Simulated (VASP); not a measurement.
# Lu2C (R-3m) in VASP: single point with PBEsol

Aim: the single point of Lu2C with PBEsol.

Program: VASP 6.6.1. These are calculated values, not measurements. Logs are shortened: lines on timing, memory, paths and dates and some standing lists are left out, and cuts for length are marked.

**1. The cell of the first run**

Symmetry: R-3m, No. 166, trigonal system. Conventional cell: a = 3.607 Å, b = 3.607 Å, c = 18.078 Å, α = 90.00°, β = 90.00°, γ = 120.00°. Within 3.4 Å of Lu (site symmetry 3m) lie 3 C at 2.48 Å and 3 Lu at 3.40 Å. Within 3.3 Å of C (site symmetry -3m) lie 6 Lu at 2.48 Å.

**2. Single point, PBEsol**

Contents of INCAR:

```
PREC     = Accurate       # precision mode
ENCUT    = 520            # plane-wave cutoff, eV
EDIFF    = 1E-6           # SCF threshold, eV
ISMEAR   = 0              # smearing method
SIGMA    = 0.05           # smearing width, eV
LREAL    = False          # projectors in reciprocal space
LASPH    = True           # aspherical terms in the spheres
NELM     = 60             # most SCF steps
ALGO     = Normal         # electronic algorithm
ISIF     = 2              # what is computed and relaxed
LWAVE    = False          # write WAVECAR
LCHARG   = False          # write CHGCAR
GGA      = PS             # functional
NBANDS   = 34             # bands
```

Contents of KPOINTS:

```
Automatic mesh
0
Gamma
  10 10 10
```

Contents of POSCAR:

```
Lu2C
1.0
    1.8036545286      1.0413404380      6.0261220167
   -1.8036545286      1.0413404380      6.0261220167
    0.0000000000     -2.0826808761      6.0261220167
Lu C
2 1
Direct
    0.2408270000      0.2408270000      0.2408270000
    0.7591730000      0.7591730000      0.7591730000
    0.5000000000      0.5000000000      0.5000000000
```

Potentials or basis: VASP PAW PBE potentials, release 64 (Lu, C).

Run with:

```bash
cat potpaw_PBE.64/Lu/POTCAR potpaw_PBE.64/C/POTCAR > POTCAR
mpirun -np 1 vasp_std > vasp.out
```

OUTCAR:

```text
PREC = Accurate
   ENCUT = 520
   EDIFF = 1E-6
   ISMEAR = 0
   LREAL = False
   LASPH = True
   NELM = 60
   ISIF = 2
   GGA = PS

 ion  position               nearest neighbor table
   1  0.241  0.241  0.241-   3 2.48   3 2.48   3 2.48   2 3.40   2 3.40   2 3.40
   2  0.759  0.759  0.759-   3 2.48   3 2.48   3 2.48   1 3.40   1 3.40   1 3.40
   3  0.500  0.500  0.500-   1 2.48   1 2.48   2 2.48   2 2.48   1 2.48   2 2.48

  LATTYP: Found a trigonal (rhomboedric) cell.
 ALAT       =     6.3758690487
 COS(alpha) =     0.8399491675

  Lattice vectors:

 A1 = (   1.8036545286,   1.0413404380,   6.0261220167)
 A2 = (  -1.8036545286,   1.0413404380,   6.0261220167)
 A3 = (   0.0000000000,  -2.0826808761,   6.0261220167)

Analysis of symmetry for initial positions (statically):
=====================================================================
 Subroutine PRICEL returns:
 Original cell was already a primitive cell.

 Routine SETGRP: Setting up the symmetry group for a
 trigonal (rhombohedral) supercell.

 Subroutine GETGRP returns: Found 12 space group operations
 (whereof 12 operations were pure point group operations)
 out of a pool of 12 trial point group operations.

The static configuration has the point symmetry D_3d.

Analysis of symmetry for dynamics (positions and initial velocities):
=====================================================================
 Subroutine PRICEL returns:
 Original cell was already a primitive cell.

 Routine SETGRP: Setting up the symmetry group for a
 trigonal (rhombohedral) supercell.

 Subroutine GETGRP returns: Found 12 space group operations
 (whereof 12 operations were pure point group operations)
 out of a pool of 12 trial point group operations.

The dynamic configuration has the point symmetry D_3d.

 Subroutine INISYM returns: Found 12 space group operations
 (whereof 12 operations are pure point group operations),
 and found     1 'primitive' translations

----------------------------------------------------------------------------------------

                                     Primitive cell

  volume of cell :      67.9102

  direct lattice vectors                    reciprocal lattice vectors
     1.803654529  1.041340438  6.026122017     0.277214950  0.160050124  0.055314733
    -1.803654529  1.041340438  6.026122017    -0.277214950  0.160050124  0.055314733
     0.000000000 -2.082680876  6.026122017     0.000000000 -0.320100249  0.055314733

  length of vectors
     6.375869049  6.375869049  6.375869054     0.324844410  0.324844410  0.324844407

  position of ions in fractional coordinates (direct lattice)
     0.240827000  0.240827000  0.240827000
     0.759173000  0.759173000  0.759173000
     0.500000000  0.500000000  0.500000000

  ion indices of the primitive-cell ions
   primitive index   ion index
                 1           1
                 2           2
                 3           3

----------------------------------------------------------------------------------------

 KPOINTS: Automatic mesh

Automatic generation of k-mesh.
 Grid dimensions read from file:
 generate k-points for:   10   10   10

 Generating k-lattice:

  Cartesian coordinates                     Fractional coordinates (reciprocal lattice)
     0.027721495  0.016005012  0.005531473     0.100000000 -0.000000000  0.000000000
    -0.027721495  0.016005012  0.005531473    -0.000000000  0.100000000  0.000000000
     0.000000000 -0.032010025  0.005531473     0.000000000  0.000000000  0.100000000

  Length of vectors
     0.032484441  0.032484441  0.032484441

  Shift w.r.t. Gamma in fractional coordinates (k-lattice)
     0.000000000  0.000000000  0.000000000

 Subroutine IBZKPT returns following result:
 ===========================================

 Found    116 irreducible k-points:

 Following reciprocal coordinates:
            Coordinates               Weight
  0.000000  0.000000  0.000000      1.000000
  0.100000  0.000000 -0.000000      6.000000
  0.200000  0.000000 -0.000000      6.000000
  0.300000  0.000000  0.000000      6.000000
  0.400000  0.000000  0.000000      6.000000
  0.500000  0.000000  0.000000      3.000000
[... 16 lines left out ...]
  0.300000  0.300000  0.000000      6.000000
  0.400000  0.300000  0.000000     12.000000
 [... further k-points ...]
   k-points           NKPTS =    116   k-points in BZ     NKDIM =    116   number of bands    NBANDS=     34
   number of dos      NEDOS =    301   number of ions     NIONS =      3
   total plane-waves  NPLWV = 110592
   dimension x,y,z NGX =    48 NGY =   48 NGZ =   48
   dimension x,y,z NGXF=    96 NGYF=   96 NGZF=   96
   ions per type =               2   1
   NGX,Y,Z   is equivalent  to a cutoff of  12.52, 12.52, 12.52 a.u.
   NGXF,Y,Z  is equivalent  to a cutoff of  25.03, 25.03, 25.03 a.u.
 SYSTEM =  unknown system
   PREC   = accura    normal or accurate (medium, high low for compatibility)
   ISTART =      0    job   : 0-new  1-cont  2-samecut
   ICHARG =      2    charge: 1-file 2-atom 10-const
   ISPIN  =      1    spin polarized calculation?
   LNONCOLLINEAR =      F non collinear calculations
   LSORBIT =      F    spin-orbit coupling
   LASPH  =      T    aspherical Exc in radial PAW
   ENCUT  =  520.0 eV  38.22 Ry    6.18 a.u.  11.85 11.85 11.85*2*pi/ulx,y,z
   NELM   =     60;   NELMIN=  2; NELMDL= -5     # of ELM steps
   EDIFF  = 0.1E-05   stopping-criterion for ELM
   LREAL  =      F    real-space projection
   EDIFFG = 0.1E-04   stopping-criterion for IOM
   NSW    =      0    number of steps for IOM
   IBRION =     -1    ionic relax: 0-MD 1-quasi-New 2-CG
   NFREE  =      0    steps in history (QN), initial steepest desc. (CG)
   ISIF   =      2    stress and relaxation
   ISYM   =      2    0-nonsym 1-usesym 2-fastsym
   POTIM  = 0.5000    time-step for ionic-motion
   TEBEG  =    0.0;   TEEND  =   0.0 temperature during run
   PSTRESS=    0.0 pullay stress
   NELECT =      54.0000    total number of electrons
   NUPDOWN=      -1.0000    fix difference up-down
   EMIN   =  10.00;   EMAX   =-10.00  energy-range for DOS
   EFERMI =   0.00;   METHOD = LEGACY
   ISMEAR =     0;   SIGMA  =   0.05  broadening in eV -4-tet -1-fermi 0-gaus
   EFERMI_NEDOS =   21; number of points for ismear=-14 and -15
   IALGO  =     38    algorithm
   IMIX   =      4    mixing-type and parameters
     AMIX     =   0.40;   BMIX     =  1.00
     AMIX_MAG =   1.60;   BMIX_MAG =  1.00
  volume/ion in A,a.u.               =      22.64       152.76
  Fermi-wavevector in a.u.,A,eV,Ry     =   1.516681  2.866112 31.297783  2.300322
  Thomas-Fermi vector in A             =   2.626038
   LORBIT       =      0    0 simple, 1 ext, 2 COOP (PROOUT), +10 PAW based schemes
   GGA     = PS    functional components
   LHFCALC =     F    Hartree Fock is set to
   AEXX    =    0.0000 exact exchange contribution
   IVDW    =     0    specifies the selected vdW correction
   LEPSILON=     F    determine dielectric tensor
   LRPA    =     F    only Hartree local field effects (RPA)
 non-spin polarized calculation
 Gauss-broadening in eV      SIGMA  =   0.05
  energy-cutoff  :      520.00
  volume of cell :       67.91
 maximum number of plane-waves:      1849
   NGX = 23   NGY = 23   NGZ = 23

 number of electron      54.0000003 magnetization

 Free energy of the ion-electron system (eV)
  ---------------------------------------------------
  ext. energy  EPLUGINS =         0.00000000
  ---------------------------------------------------
  free energy    TOTEN  =       -20.40870731 eV

  energy without entropy =      -20.40495905  energy(sigma->0) =      -20.40683318

 E-fermi :   2.0040     XC(G=0): -10.6493

 val. band max:        2.0032005625   @ k =  -0.4000   0.2000   0.0000
 cond. band min:       2.0059343752   @ k =  -0.1000   0.5000   0.1000
 fundamental gap:      0.0027338126
 Fermi energy:         2.0039576773

 k-point     1 :       0.0000    0.0000    0.0000
  band No.  band energies     occupation
      1     -53.8171      2.00000
      2     -53.7958      2.00000
      3     -24.6946      2.00000
      4     -24.3770      2.00000
      5     -24.3770      2.00000
      6     -24.3263      2.00000
[... 26 lines left out ...]
     33       6.4547      0.00000
     34       7.2648      0.00000

 k-point     2 :       0.1000    0.0000   -0.0000
  band No.  band energies     occupation
      1     -53.8156      2.00000
      2     -53.7952      2.00000
      3     -24.6844      2.00000
      4     -24.4073      2.00000
      5     -24.3847      2.00000
      6     -24.3511      2.00000
[... 26 lines left out ...]
     33       6.6977      0.00000
     34       7.3417      0.00000

 k-point     3 :       0.2000    0.0000   -0.0000
  band No.  band energies     occupation
      1     -53.8114      2.00000
      2     -53.7939      2.00000
      3     -24.6586      2.00000
      4     -24.4795      2.00000
      5     -24.4120      2.00000
      6     -24.4045      2.00000
[... 26 lines left out ...]
     33       6.5347      0.00000
     34       7.6259      0.00000

 k-point     4 :       0.3000    0.0000    0.0000
  band No.  band energies     occupation
      1     -53.8059      2.00000
      2     -53.7926      2.00000
      3     -24.6370      2.00000
      4     -24.5619      2.00000
      5     -24.4712      2.00000
      6     -24.4283      2.00000
[... 26 lines left out ...]
     33       7.0224      0.00000
     34       7.4898      0.00000

 k-point     5 :       0.4000    0.0000    0.0000
  band No.  band energies     occupation
      1     -53.8007      2.00000
      2     -53.7922      2.00000
      3     -24.6573      2.00000
      4     -24.6140      2.00000
      5     -24.4804      2.00000
      6     -24.4471      2.00000
[... 621 lines left out ...]
 k-point    22 :      -0.2000    0.2000    0.0000
  band No.  band energies     occupation
      1     -53.8034      2.00000
      2     -53.7919      2.00000
      3     -24.6338      2.00000
      4     -24.5615      2.00000
      5     -24.5233      2.00000
      6     -24.4241      2.00000
[... 26 lines left out ...]
     33       6.8767      0.00000
     34       8.2960      0.00000

 k-point    23 :       0.3000    0.3000    0.0000
  band No.  band energies     occupation
      1     -53.8058      2.00000
      2     -53.7926      2.00000
      3     -24.6455      2.00000
      4     -24.5792      2.00000
      5     -24.4534      2.00000
      6     -24.4364      2.00000
[... 26 lines left out ...]
     33       6.7013      0.00000
     34       7.1194      0.00000

 k-point    24 :       0.4000    0.3000    0.0000
  band No.  band energies     occupation
      1     -53.8025      2.00000
      2     -53.7921      2.00000
      3     -24.6522      2.00000
      4     -24.6121      2.00000
      5     -24.4800      2.00000
      6     -24.4394      2.00000
[... 26 lines left out ...]
     33       7.4447      0.00000
     34       7.5320      0.00000

 [... further k-points ...]
[... 5 lines left out ...]
  --------------------------------------------------------------------------------------
  -------------------------------------------------------------------------------------
  Total       -4.0584214     -4.0584215     -3.7413611      0.0000000      0.0000000      0.0000000
  in kB      -95.7486064    -95.7486084    -88.2683380      0.0000000      0.0000000      0.0000000
  external PRESSURE =     -93.2551843 kB  Pullay stress =       0.0000000 kB

 VOLUME and BASIS-vectors are now :
 -----------------------------------------------------------------------------
  energy-cutoff  :      520.00
  volume of cell :       67.91
      direct lattice vectors                 reciprocal lattice vectors
     1.803654529  1.041340438  6.026122017     0.277214950  0.160050124  0.055314733
    -1.803654529  1.041340438  6.026122017    -0.277214950  0.160050124  0.055314733
     0.000000000 -2.082680876  6.026122017     0.000000000 -0.320100249  0.055314733

 POSITION                                       TOTAL-FORCE (eV/Angst)
 -----------------------------------------------------------------------------------
      0.00000     -0.00000      4.35376         0.000000      0.000000     -0.718763
      0.00000     -0.00000     13.72461         0.000000     -0.000000      0.718763
      0.00000     -0.00000      9.03918         0.000000      0.000000      0.000000
 -----------------------------------------------------------------------------------
    total drift:                                0.000000      0.000000     -0.000000

  FREE ENERGIE OF THE ION-ELECTRON SYSTEM (eV)
  ---------------------------------------------------
  free  energy   TOTEN  =       -20.4087073140 eV

  energy  without entropy=      -20.4049590471  energy(sigma->0) =      -20.40683318
```

Wall time 10 min (1 thread of Intel Xeon Platinum 8488C (Sapphire Rapids), shared host); peak memory 0.5 GiB.

Results:

```
Free energy            : -20.4087 eV
Pressure               : -9.3 GPa
Largest force          : 0.719 eV/Å
Band gap on the k mesh : zero (bands 27 and 28 overlap by 0.25 eV)
```

Forces in eV/Å, atoms in the order of the input:
```
Lu   0.000  0.000 -0.719
Lu   0.000  0.000  0.719
C    0.000  0.000  0.000
```

Stress tensor (GPa, compression positive):
```
-9.57  0.00  0.00
 0.00 -9.57  0.00
 0.00  0.00 -8.83
```

Levels at points of the mesh, in eV from the Fermi level:
```
           k point  band 25  band 26  band 27  band 28  band 29  band 30
(0.00, 0.00, 0.00)    -2.33    -1.17    -1.17     2.39     2.39     2.51
(0.50, 0.00, 0.00)    -1.63    -1.12    -0.31    -0.09     0.75     3.77
(0.50, 0.50, 0.00)    -1.58    -1.20    -0.25    -0.22     1.32     3.72
(0.50, 0.50, 0.50)    -1.10    -1.10    -0.62     0.90     2.62     2.62
```

Caveat: the cell stands under tension; the PAW data sets were made with another functional, which shifts forces and pressure a little; spin-orbit coupling is left out, which moves the levels of the heavy elements.
